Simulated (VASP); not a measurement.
# RbTl3 (Fm-3m) in VASP: notebook

Runs on RbTl3. Level: r2SCAN. Tasks: single point.

Everything below comes from runs of VASP 6.6.1. Logs are shortened: lines on timing, memory, paths and dates and some standing lists are left out, and cuts for length are marked.

## (1) The cell of the first run

Symmetry: Fm-3m, No. 225, cubic system. Conventional cell: a = 8.078 Å, b = 8.078 Å, c = 8.078 Å, α = 90.00°, β = 90.00°, γ = 90.00°. Within 4.6 Å of Rb (site symmetry m-3m) lie 14 Tl at 3.50 to 4.04 Å. Tl (site symmetry -43m) has 4 Rb at 3.50 Å and 10 Tl at 3.50 to 4.04 Å within 4.6 Å. Tl (site symmetry m-3m) has 8 Tl at 3.50 Å and 6 Rb at 4.04 Å within 4.6 Å.

## (2) Single point, r2SCAN

POSCAR

```
RbTl3
1.0
    0.0000000000      4.0388466221      4.0388466221
    4.0388466221      0.0000000000      4.0388466221
    4.0388466221      4.0388466221      0.0000000000
Rb Tl
1 3
Direct
    0.0000000000      0.0000000000      0.0000000000
    0.2500000000      0.2500000000      0.2500000000
    0.7500000000      0.7500000000      0.7500000000
    0.5000000000      0.5000000000      0.5000000000
```

INCAR.step1

```
PREC     = Accurate       # precision mode
ENCUT    = 520            # plane-wave cutoff, eV
ISMEAR   = 0              # smearing method
SIGMA    = 0.1            # smearing width, eV
LREAL    = F              # projectors in reciprocal space
LASPH    = T              # aspherical terms in the spheres
NELM     = 100            # most SCF steps
NBANDS   = 32             # bands
GGA      = PE             # functional
ALGO     = Normal         # electronic algorithm
EDIFF    = 1E-4           # SCF threshold, eV
LWAVE    = T              # write WAVECAR
LCHARG   = F              # write CHGCAR
```

INCAR.step2

```
PREC     = Accurate       # precision mode
ENCUT    = 520            # plane-wave cutoff, eV
EDIFF    = 1E-6           # SCF threshold, eV
ISMEAR   = 0              # smearing method
SIGMA    = 0.1            # smearing width, eV
LREAL    = F              # projectors in reciprocal space
LASPH    = T              # aspherical terms in the spheres
NELM     = 100            # most SCF steps
ALGO     = Normal         # electronic algorithm
ISIF     = 2              # what is computed and relaxed
LWAVE    = F              # write WAVECAR
LCHARG   = T              # write CHGCAR
METAGGA  = R2SCAN         # meta-GGA
LMIXTAU  = T            
LELF     = T              # ELF
LVHAR    = T            
NBANDS   = 32             # bands
ISTART   = 1
```

KPOINTS

```
Automatic mesh
0
Gamma
  10 10 10
```

Potentials or basis: VASP PAW PBE potentials, release 64 (Rb_sv, Tl_d).

On the command line:

```console
> cat potpaw_PBE.64/Rb_sv/POTCAR potpaw_PBE.64/Tl_d/POTCAR > POTCAR
> cp INCAR.step1 INCAR
> mpirun -np 1 vasp_std > vasp.out
> cp INCAR.step2 INCAR
> mpirun -np 1 vasp_std > vasp.out
```

OUTCAR:

```text
PREC = Accurate
   ENCUT = 520
   EDIFF = 1E-6
   ISMEAR = 0
   LREAL = F
   LASPH = T
   NELM = 100
   ISIF = 2
   METAGGA = R2SCAN
   ISTART = 1

 ion  position               nearest neighbor table
   1  0.000  0.000  0.000-   2 3.50   3 3.50   3 3.50   3 3.50   3 3.50   2 3.50   2 3.50   2 3.50
                             4 4.04   4 4.04   4 4.04   4 4.04   4 4.04   4 4.04
   2  0.250  0.250  0.250-   1 3.50   4 3.50   1 3.50   1 3.50   1 3.50   4 3.50   4 3.50   4 3.50
                             3 4.04   3 4.04   3 4.04   3 4.04   3 4.04   3 4.04
   3  0.750  0.750  0.750-   1 3.50   4 3.50   4 3.50   4 3.50   4 3.50   1 3.50   1 3.50   1 3.50
                             2 4.04   2 4.04   2 4.04   2 4.04   2 4.04   2 4.04
   4  0.500  0.500  0.500-   2 3.50   3 3.50   2 3.50   2 3.50   2 3.50   3 3.50   3 3.50   3 3.50
                             1 4.04   1 4.04   1 4.04   1 4.04   1 4.04   1 4.04

  LATTYP: Found a face centered cubic cell.
 ALAT       =     8.0776932442

  Lattice vectors:

 A1 = (   0.0000000000,   4.0388466221,   4.0388466221)
 A2 = (   4.0388466221,   0.0000000000,   4.0388466221)
 A3 = (   4.0388466221,   4.0388466221,   0.0000000000)

Analysis of symmetry for initial positions (statically):
=====================================================================
 Subroutine PRICEL returns:
 Original cell was already a primitive cell.

 Routine SETGRP: Setting up the symmetry group for a
 face centered cubic supercell.

 Subroutine GETGRP returns: Found 48 space group operations
 (whereof 48 operations were pure point group operations)
 out of a pool of 48 trial point group operations.

The static configuration has the point symmetry O_h .

Analysis of symmetry for dynamics (positions and initial velocities):
=====================================================================
 Subroutine PRICEL returns:
 Original cell was already a primitive cell.

 Routine SETGRP: Setting up the symmetry group for a
 face centered cubic supercell.

 Subroutine GETGRP returns: Found 48 space group operations
 (whereof 48 operations were pure point group operations)
 out of a pool of 48 trial point group operations.

The dynamic configuration has the point symmetry O_h .

 Subroutine INISYM returns: Found 48 space group operations
 (whereof 48 operations are pure point group operations),
 and found     1 'primitive' translations

----------------------------------------------------------------------------------------

                                     Primitive cell

  volume of cell :     131.7656

  direct lattice vectors                    reciprocal lattice vectors
     0.000000000  4.038846622  4.038846622    -0.123797719  0.123797719  0.123797719
     4.038846622  0.000000000  4.038846622     0.123797719 -0.123797719  0.123797719
     4.038846622  4.038846622  0.000000000     0.123797719  0.123797719 -0.123797719

  length of vectors
     5.711791669  5.711791669  5.711791669     0.214423940  0.214423940  0.214423940

  position of ions in fractional coordinates (direct lattice)
     0.000000000  0.000000000  0.000000000
     0.250000000  0.250000000  0.250000000
     0.750000000  0.750000000  0.750000000
     0.500000000  0.500000000  0.500000000

  ion indices of the primitive-cell ions
   primitive index   ion index
                 1           1
                 2           2
                 3           3
                 4           4

----------------------------------------------------------------------------------------

 KPOINTS: Automatic mesh

Automatic generation of k-mesh.
 Grid dimensions read from file:
 generate k-points for:   10   10   10

 Generating k-lattice:

  Cartesian coordinates                     Fractional coordinates (reciprocal lattice)
    -0.012379772  0.012379772  0.012379772     0.100000000  0.000000000  0.000000000
     0.012379772 -0.012379772  0.012379772     0.000000000  0.100000000  0.000000000
     0.012379772  0.012379772 -0.012379772     0.000000000  0.000000000  0.100000000

  Length of vectors
     0.021442394  0.021442394  0.021442394

  Shift w.r.t. Gamma in fractional coordinates (k-lattice)
     0.000000000  0.000000000  0.000000000

 Subroutine IBZKPT returns following result:
 ===========================================

 Found     47 irreducible k-points:

 Following reciprocal coordinates:
            Coordinates               Weight
  0.000000  0.000000  0.000000      1.000000
  0.100000  0.000000  0.000000      8.000000
  0.200000  0.000000  0.000000      8.000000
  0.300000  0.000000  0.000000      8.000000
  0.400000  0.000000  0.000000      8.000000
  0.500000  0.000000  0.000000      4.000000
[... 16 lines left out ...]
  0.300000  0.300000  0.000000      6.000000
  0.400000  0.300000  0.000000     24.000000
 [... further k-points ...]
   k-points           NKPTS =     47   k-points in BZ     NKDIM =     47   number of bands    NBANDS=     32
   number of dos      NEDOS =    301   number of ions     NIONS =      4
   total plane-waves  NPLWV =  74088
   dimension x,y,z NGX =    42 NGY =   42 NGZ =   42
   dimension x,y,z NGXF=    84 NGYF=   84 NGZF=   84
   ions per type =               1   3
   NGX,Y,Z   is equivalent  to a cutoff of  12.22, 12.22, 12.22 a.u.
   NGXF,Y,Z  is equivalent  to a cutoff of  24.45, 24.45, 24.45 a.u.
 SYSTEM =  unknown system
   PREC   = accura    normal or accurate (medium, high low for compatibility)
   ISTART =      1    job   : 0-new  1-cont  2-samecut
   ICHARG =      0    charge: 1-file 2-atom 10-const
   ISPIN  =      1    spin polarized calculation?
   LNONCOLLINEAR =      F non collinear calculations
   LSORBIT =      F    spin-orbit coupling
   LASPH  =      T    aspherical Exc in radial PAW
   ENCUT  =  520.0 eV  38.22 Ry    6.18 a.u.  10.62 10.62 10.62*2*pi/ulx,y,z
   NELM   =    100;   NELMIN=  2; NELMDL=  0     # of ELM steps
   EDIFF  = 0.1E-05   stopping-criterion for ELM
   LREAL  =      F    real-space projection
   EDIFFG = 0.1E-04   stopping-criterion for IOM
   NSW    =      0    number of steps for IOM
   IBRION =     -1    ionic relax: 0-MD 1-quasi-New 2-CG
   NFREE  =      0    steps in history (QN), initial steepest desc. (CG)
   ISIF   =      2    stress and relaxation
   ISYM   =      2    0-nonsym 1-usesym 2-fastsym
   POTIM  = 0.5000    time-step for ionic-motion
   TEBEG  =    0.0;   TEEND  =   0.0 temperature during run
   PSTRESS=    0.0 pullay stress
   NELECT =      48.0000    total number of electrons
   NUPDOWN=      -1.0000    fix difference up-down
   EMIN   =  10.00;   EMAX   =-10.00  energy-range for DOS
   EFERMI =   0.00;   METHOD = LEGACY
   ISMEAR =     0;   SIGMA  =   0.10  broadening in eV -4-tet -1-fermi 0-gaus
   EFERMI_NEDOS =   21; number of points for ismear=-14 and -15
   IALGO  =     38    algorithm
   IMIX   =      4    mixing-type and parameters
     AMIX     =   0.40;   BMIX     =  1.00
     AMIX_MAG =   1.60;   BMIX_MAG =  1.00
  volume/ion in A,a.u.               =      32.94       222.30
  Fermi-wavevector in a.u.,A,eV,Ry     =   1.169198  2.209463 18.599475  1.367023
  Thomas-Fermi vector in A             =   2.305674
   LORBIT       =      0    0 simple, 1 ext, 2 COOP (PROOUT), +10 PAW based schemes
   METAGGA = R2SCAN    functional components
   LHFCALC =     F    Hartree Fock is set to
   AEXX    =    0.0000 exact exchange contribution
   IVDW    =     0    specifies the selected vdW correction
   LEPSILON=     F    determine dielectric tensor
   LRPA    =     F    only Hartree local field effects (RPA)
 non-spin polarized calculation
 Gauss-broadening in eV      SIGMA  =   0.10
  energy-cutoff  :      520.00
  volume of cell :      131.77
 maximum number of plane-waves:      3582
   NGX = 21   NGY = 21   NGZ = 21

 number of electron      47.9999983 magnetization

 Free energy of the ion-electron system (eV)
  ---------------------------------------------------
  ext. energy  EPLUGINS =         0.00000000
  ---------------------------------------------------
  free energy    TOTEN  =      -173.61373449 eV

  energy without entropy =     -173.60442828  energy(sigma->0) =     -173.60908138

 E-fermi :   4.5466     XC(G=0):  -9.8317

 val. band max:        4.5342517201   @ k =   0.2000   0.0000   0.0000
 cond. band min:       4.5538804799   @ k =  -0.4000   0.2000   0.1000
 fundamental gap:      0.0196287598
 Fermi energy:         4.5465874517

 k-point     1 :       0.0000    0.0000    0.0000
  band No.  band energies     occupation
      1     -24.1868      2.00000
      2      -8.1464      2.00000
      3      -8.1464      2.00000
      4      -8.1464      2.00000
      5      -7.7090      2.00000
      6      -7.7090      2.00000
[... 24 lines left out ...]
     31       9.3015      0.00000
     32       9.3015      0.00000

 k-point     2 :       0.1000    0.0000    0.0000
  band No.  band energies     occupation
      1     -24.1867      2.00000
      2      -8.1444      2.00000
      3      -8.1444      2.00000
      4      -8.1384      2.00000
      5      -7.6990      2.00000
      6      -7.6990      2.00000
[... 24 lines left out ...]
     31       8.9624      0.00000
     32       9.4934      0.00000

 k-point     3 :       0.2000    0.0000    0.0000
  band No.  band energies     occupation
      1     -24.1863      2.00000
      2      -8.1381      2.00000
      3      -8.1381      2.00000
      4      -8.1097      2.00000
      5      -7.6732      2.00000
      6      -7.6732      2.00000
[... 24 lines left out ...]
     31       8.8876      0.00000
     32      10.0039      0.00000

 k-point     4 :       0.3000    0.0000    0.0000
  band No.  band energies     occupation
      1     -24.1859      2.00000
      2      -8.1284      2.00000
      3      -8.1284      2.00000
      4      -8.0595      2.00000
      5      -7.6427      2.00000
      6      -7.6427      2.00000
[... 24 lines left out ...]
     31       9.2628      0.00000
     32      10.7285      0.00000

 k-point     5 :       0.4000    0.0000    0.0000
  band No.  band energies     occupation
      1     -24.1855      2.00000
      2      -8.1189      2.00000
      3      -8.1189      2.00000
      4      -8.0119      2.00000
      5      -7.6525      2.00000
      6      -7.6187      2.00000
[... 584 lines left out ...]
     31      10.1839      0.00000
     32      11.5729      0.00000

 k-point    22 :      -0.2000    0.2000    0.0000
  band No.  band energies     occupation
      1     -24.1857      2.00000
      2      -8.1341      2.00000
      3      -8.0761      2.00000
      4      -8.0743      2.00000
      5      -7.6660      2.00000
      6      -7.6283      2.00000
[... 24 lines left out ...]
     31       9.3476      0.00000
     32      10.7033      0.00000

 k-point    23 :       0.3000    0.3000    0.0000
  band No.  band energies     occupation
      1     -24.1856      2.00000
      2      -8.1253      2.00000
      3      -8.0704      2.00000
      4      -8.0704      2.00000
      5      -7.6687      2.00000
      6      -7.5977      2.00000
[... 24 lines left out ...]
     31       8.9498      0.00000
     32       9.4311      0.00000

 k-point    24 :       0.4000    0.3000    0.0000
  band No.  band energies     occupation
      1     -24.1853      2.00000
      2      -8.1014      2.00000
      3      -8.0558      2.00000
      4      -8.0415      2.00000
      5      -7.6578      2.00000
      6      -7.6467      2.00000
[... 24 lines left out ...]
     31       9.5321      0.00000
     32       9.9224      0.00000

 [... further k-points ...]

------------------------ aborting loop because EDIFF is reached ----------------------------------------

  FORCE on cell =-STRESS in cart. coord.  units (eV):
  Direction    XX          YY          ZZ          XY          YZ          ZX
  --------------------------------------------------------------------------------------
  -------------------------------------------------------------------------------------
  Total       -0.0102529     -0.0102529     -0.0102529     -0.0000000     -0.0000000     -0.0000000
  in kB       -0.1246675     -0.1246675     -0.1246675     -0.0000000     -0.0000000     -0.0000000
  external PRESSURE =      -0.1246675 kB  Pullay stress =       0.0000000 kB

 VOLUME and BASIS-vectors are now :
 -----------------------------------------------------------------------------
  energy-cutoff  :      520.00
  volume of cell :      131.77
      direct lattice vectors                 reciprocal lattice vectors
     0.000000000  4.038846622  4.038846622    -0.123797719  0.123797719  0.123797719
     4.038846622  0.000000000  4.038846622     0.123797719 -0.123797719  0.123797719
     4.038846622  4.038846622  0.000000000     0.123797719  0.123797719 -0.123797719

 POSITION                                       TOTAL-FORCE (eV/Angst)
 -----------------------------------------------------------------------------------
      0.00000      0.00000      0.00000         0.000000      0.000000      0.000000
      2.01942      2.01942      2.01942         0.000000      0.000000      0.000000
      6.05827      6.05827      6.05827        -0.000000     -0.000000     -0.000000
      4.03885      4.03885      4.03885         0.000000      0.000000      0.000000
 -----------------------------------------------------------------------------------
    total drift:                               -0.000000     -0.000000      0.000000

  FREE ENERGIE OF THE ION-ELECTRON SYSTEM (eV)
  ---------------------------------------------------
  free  energy   TOTEN  =      -173.6137344936 eV

  energy  without entropy=     -173.6044282751  energy(sigma->0) =     -173.60908138
```

It took 5.5 min on 1 thread of Intel Xeon 6975P-C (Granite Rapids), shared host; peak memory 0.39 GiB.

What came out:

```
Free energy            : -173.6137 eV
Pressure               : 0.0 GPa
Band gap on the k mesh : zero (bands 24 and 25 overlap by 0.43 eV)
```

Caveat: the PAW data sets were made with another functional, which shifts forces and pressure a little; spin-orbit coupling is left out, which moves the levels of the heavy elements.

## (3) Single point, r2SCAN

POSCAR is that of step 2.

INCAR.step1

```
SYSTEM = RbTl3
PREC = Accurate
ENCUT = 520
ISMEAR = 0
SIGMA = 0.15
LREAL = .False.
LASPH = .True.
NELM = 60
NBANDS = 32
GGA = PE
ALGO = Normal
EDIFF = 1E-4
LWAVE = .True.
LCHARG = .False.
```

INCAR.step2

```
SYSTEM = RbTl3
PREC = Accurate
ENCUT = 520
EDIFF = 1E-6
ISMEAR = 0
SIGMA = 0.15
LREAL = .False.
LASPH = .True.
NELM = 60
ALGO = Normal
ISIF = 2
LWAVE = .False.
LCHARG = .False.
METAGGA = R2SCAN
LMIXTAU = .True.
NBANDS = 32
ISTART = 1
```

KPOINTS

```
regular mesh
0
Gamma
  10 10 10
  0 0 0
```

Potentials or basis: VASP PAW PBE potentials, release 64 (Rb_sv, Tl_d).

On the command line:

```console
> cat potpaw_PBE.64/Rb_sv/POTCAR potpaw_PBE.64/Tl_d/POTCAR > POTCAR
> cp INCAR.step1 INCAR
> mpirun -np 1 vasp_std > vasp.out
> cp INCAR.step2 INCAR
> mpirun -np 1 vasp_std > vasp.out
```

OUTCAR:

```text
SYSTEM = RbTl3
   PREC = Accurate
   ENCUT = 520
   EDIFF = 1E-6
   ISMEAR = 0
   LREAL = .False.
   LASPH = .True.
   NELM = 60
   ISIF = 2
   METAGGA = R2SCAN
   ISTART = 1

 ion  position               nearest neighbor table
   1  0.000  0.000  0.000-   2 3.50   3 3.50   3 3.50   3 3.50   3 3.50   2 3.50   2 3.50   2 3.50
                             4 4.04   4 4.04   4 4.04   4 4.04   4 4.04   4 4.04
   2  0.250  0.250  0.250-   1 3.50   4 3.50   1 3.50   1 3.50   1 3.50   4 3.50   4 3.50   4 3.50
[... 1046 lines left out ...]
  --------------------------------------------------------------------------------------
  -------------------------------------------------------------------------------------
  Total        0.0081593      0.0081593      0.0081593      0.0000000     -0.0000000      0.0000000
  in kB        0.0992117      0.0992117      0.0992117      0.0000000     -0.0000000      0.0000000
  external PRESSURE =       0.0992117 kB  Pullay stress =       0.0000000 kB

 VOLUME and BASIS-vectors are now :
 -----------------------------------------------------------------------------
  energy-cutoff  :      520.00
  volume of cell :      131.77
      direct lattice vectors                 reciprocal lattice vectors
     0.000000000  4.038846622  4.038846622    -0.123797719  0.123797719  0.123797719
     4.038846622  0.000000000  4.038846622     0.123797719 -0.123797719  0.123797719
     4.038846622  4.038846622  0.000000000     0.123797719  0.123797719 -0.123797719

 POSITION                                       TOTAL-FORCE (eV/Angst)
 -----------------------------------------------------------------------------------
      0.00000      0.00000      0.00000         0.000000     -0.000000     -0.000000
      2.01942      2.01942      2.01942        -0.000000     -0.000000     -0.000000
      6.05827      6.05827      6.05827         0.000000      0.000000      0.000000
      4.03885      4.03885      4.03885         0.000000     -0.000000     -0.000000
 -----------------------------------------------------------------------------------
    total drift:                               -0.000000     -0.000000      0.000000

  FREE ENERGIE OF THE ION-ELECTRON SYSTEM (eV)
  ---------------------------------------------------
  free  energy   TOTEN  =      -173.6198254743 eV

  energy  without entropy=     -173.5970538557  energy(sigma->0) =     -173.60843966
```

OUTCAR.step1:

```text
SYSTEM = RbTl3
   PREC = Accurate
   ENCUT = 520
   ISMEAR = 0
   LREAL = .False.
   LASPH = .True.
[... 1072 lines left out ...]
      2.01942      2.01942      2.01942        -0.000000     -0.000000     -0.000000
      6.05827      6.05827      6.05827         0.000000     -0.000000      0.000000
      4.03885      4.03885      4.03885        -0.000000      0.000000     -0.000000
 -----------------------------------------------------------------------------------
    total drift:                               -0.000000     -0.000000      0.000000

  FREE ENERGIE OF THE ION-ELECTRON SYSTEM (eV)
  ---------------------------------------------------
  free  energy   TOTEN  =        -7.6193801416 eV

  energy  without entropy=       -7.5934038100  energy(sigma->0) =       -7.60639198
```

OSZICAR.step1:

```text
N       E                     dE             d eps       ncg     rms          rms(c)
DAV:   1     0.266209501671E+03    0.26621E+03   -0.24513E+04  3016   0.139E+03
DAV:   2     0.122420097115E+01   -0.26499E+03   -0.25674E+03  3496   0.300E+02
DAV:   3    -0.757428356854E+01   -0.87985E+01   -0.87333E+01  4184   0.452E+01
DAV:   4    -0.771999999053E+01   -0.14572E+00   -0.14557E+00  4104   0.490E+00
DAV:   5    -0.772098170224E+01   -0.98171E-03   -0.98165E-03  3552   0.491E-01    0.493E+00
DAV:   6    -0.763628242976E+01    0.84699E-01   -0.15649E-01  3192   0.248E+00    0.305E+00
DAV:   7    -0.761967005058E+01    0.16612E-01   -0.79308E-02  3392   0.165E+00    0.938E-01
DAV:   8    -0.761933845340E+01    0.33160E-03   -0.12323E-02  3680   0.779E-01    0.929E-02
DAV:   9    -0.761938014159E+01   -0.41688E-04   -0.88492E-04  3520   0.177E-01
   1 F= -.76193801E+01 E0= -.76063920E+01  d E =-.259763E-01
```

Wall time 6 min (1 thread of Intel Xeon 6975P-C (Granite Rapids), shared host); peak memory 0.39 GiB.

What came out:

* Free energy: -173.6198 eV
* Pressure: 0.0 GPa
* Band gap on the k mesh: zero (bands 24 and 25 overlap by 0.43 eV)

Caveat: the PAW data sets were made with another functional, which shifts forces and pressure a little; spin-orbit coupling is left out, which moves the levels of the heavy elements.
